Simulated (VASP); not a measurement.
# SiC: convergence, excitations by TDDFT

SiC, F-43m (no. 216), 2 atoms in the cell. PBE, TDDFT by the Casida equation; PAW potentials Si_GW, C_GW (PBE set). VASP 6.6.1.

Wanted: first bright excitation within 0.05 eV; spectrum broadened by 0.3 eV (imaginary part of ε) within 12 %.

Kernel: local xc kernel.

POSCAR:
```
SiC
1.0
    0.0000000000      2.1790000000      2.1790000000
    2.1790000000      0.0000000000      2.1790000000
    2.1790000000      2.1790000000      0.0000000000
Si C
1 1
Direct
    0.0000000000      0.0000000000      0.0000000000
    0.7500000000      0.7500000000      0.7500000000
```

The series start from Conduction bands in the pairs: 4; Valence bands in the pairs: 3; Largest pair energy, which also ends the spectrum (eV): 25; Cutoff of the response function (eV): 150; Grid for exchange-like terms: Normal; k mesh: 6 × 6 × 6. Each series keeps the choices made before it, and each single choice may use up half of a tolerance. Times cover all steps of a run.

## Conduction bands in the pairs

| Conduction bands in the pairs | First bright excitation (eV) | Spectrum broadened by 0.3 eV (imaginary part of ε), largest deviation against the largest value |
|---|---|---|
| 1 | 4.538 | 33 % |
| 2 | 4.538 | 16 % |
| 4 | 4.538 | 2.6 % |
| 6 | 4.538 | 0.23 % |
| 8 (reference) | 4.537 | 0 % |

Chosen: 4, the loosest value from which every tighter one stays within half of the tolerance.

## Valence bands in the pairs

| Valence bands in the pairs | First bright excitation (eV) | Spectrum broadened by 0.3 eV (imaginary part of ε), largest deviation against the largest value |
|---|---|---|
| 1 | 4.535 | 21 % |
| 2 | 4.538 | 4.4 % |
| 3 | 4.538 | 0.23 % |
| 4 (reference) | 4.537 | 0 % |

Chosen: 2.

## Largest pair energy, which also ends the spectrum (eV)

| Largest pair energy, which also ends the spectrum (eV) | First bright excitation (eV) | Spectrum broadened by 0.3 eV (imaginary part of ε), largest deviation against the largest value |
|---|---|---|
| 6 | 4.538 | 100 % |
| 9 | 4.538 | 30 % |
| 13 | 4.538 | 3.4 % |
| 18 | 4.538 | 0.2 % |
| 25 (reference) | 4.538 | 0 % |

Chosen: 13.

## Cutoff of the response function (eV)

| Cutoff of the response function (eV) | First bright excitation (eV) | Spectrum broadened by 0.3 eV (imaginary part of ε), largest deviation against the largest value |
|---|---|---|
| 40 | 4.537 | 2.6 % |
| 80 | 4.537 | 2 % |
| 120 | 4.538 | 0.4 % |
| 150 | 4.538 | 0.31 % |
| 200 (reference) | 4.538 | 0 % |

Chosen: 40.

## Grid for exchange-like terms

| Grid for exchange-like terms | First bright excitation (eV) | Spectrum broadened by 0.3 eV (imaginary part of ε), largest deviation against the largest value |
|---|---|---|
| Normal | 4.537 | 0 % |
| Fast | 4.537 | 0.0045 % |

Chosen: Fast; it ran faster than the first row here, though the host's load varied.

## k mesh

| k mesh | First bright excitation (eV) | Spectrum broadened by 0.3 eV (imaginary part of ε), largest deviation against the largest value |
|---|---|---|
| 4 × 4 × 4 | 4.518 | 133 % |
| 6 × 6 × 6 | 4.537 | 36 % |
| 8 × 8 × 8 (reference) | 4.539 | 0 % |

Chosen: 8 × 8 × 8; the next looser run is off by more than half of the tolerance, so convergence isn't shown beyond this value.

## All choices together

| Input | First bright excitation (eV) | Spectrum broadened by 0.3 eV (imaginary part of ε), largest deviation against the largest value |
|---|---|---|
| default band counts on the coarsest mesh (naive) | 4.519 | 130 % |
| chosen settings | 4.539 | 3.8 % |
| reference settings throughout | 4.539 | 0 % |

The chosen settings stay within the tolerance of the reference run, but the reference itself isn't shown to be converged in: k mesh.

The joint check then changed Valence bands in the pairs from 2 to 3; Largest pair energy, which also ends the spectrum (eV) from 13 to 18, and the input below holds these values.

## The input

INCAR.step1:
```
SYSTEM = SiC
PREC = Accurate ; ENCUT = 420
ISMEAR = 0 ; SIGMA = 0.02
EDIFF = 1E-7 ; LASPH = .True.
KPAR = 4 ; LWAVE = .True.
LCHARG = .False. ; LOPTICS = .True.
ALGO = Normal ; NBANDS = 16
NEDOS = 2000 ; CSHIFT = 0.1
GGA = PE
```

INCAR.step2:
```
SYSTEM = SiC
PREC = Accurate ; ENCUT = 420
ISMEAR = 0 ; SIGMA = 0.02
EDIFF = 1E-7 ; LASPH = .True.
KPAR = 4 ; LWAVE = .False.
LCHARG = .False. ; ALGO = TDHF
NBANDS = 16 ; NBANDSO = 3
NBANDSV = 4 ; IBSE = 2
NBSEEIG = 4 ; LHARTREE = .True.
LADDER = .False. ; LFXC = .True.
ENCUTGW = 40 ; GGA = PE
PRECFOCK = Fast ; ANTIRES = 0
OMEGAMAX = 18 ; CSHIFT = 0.15
NOMEGA = 1000 ; ISTART = 1
```

KPOINTS:
```
Automatic mesh
0
Gamma
  8 8 8
  0 0 0
```

Commands (each step's output is kept before the next begins):
```
cat potpaw_PBE.64/Si_GW/POTCAR potpaw_PBE.64/C_GW/POTCAR > POTCAR
cp INCAR.step1 INCAR
mpirun -np 4 vasp_std > vasp.out
cp INCAR.step2 INCAR
mpirun -np 4 vasp_std > vasp.out
```

Limits: The 8×8×8 mesh is coarse for a spectrum: peaks stand apart that a denser mesh merges; the pairs hold 3 valence and 4 conduction bands, and what lies beyond is missing from ε; spectra are compared up to 18 eV; A local kernel gives no bound excitons in a crystal.

The chosen input took VASP 6.6.1 187 s on 4 cores (Intel Xeon Platinum 8259CL @ 2.50GHz (Skylake/Cascade Lake)), a shared host.

## An input that fails: OMEGAMAX 0.5

VASP's message: The number of conduction band and valence band pairs is zero. This indicates that NBANDSV or NBANDSO are not properly set up. The VASP default is to set them to the number of occupied orbitals. Try to set them manually. It is also possible that OMEGAMAX is too small; please increase ….

Changes against the starting input:
```
(step 2)
- OMEGAMAX = 25
+ OMEGAMAX = 0.5
```
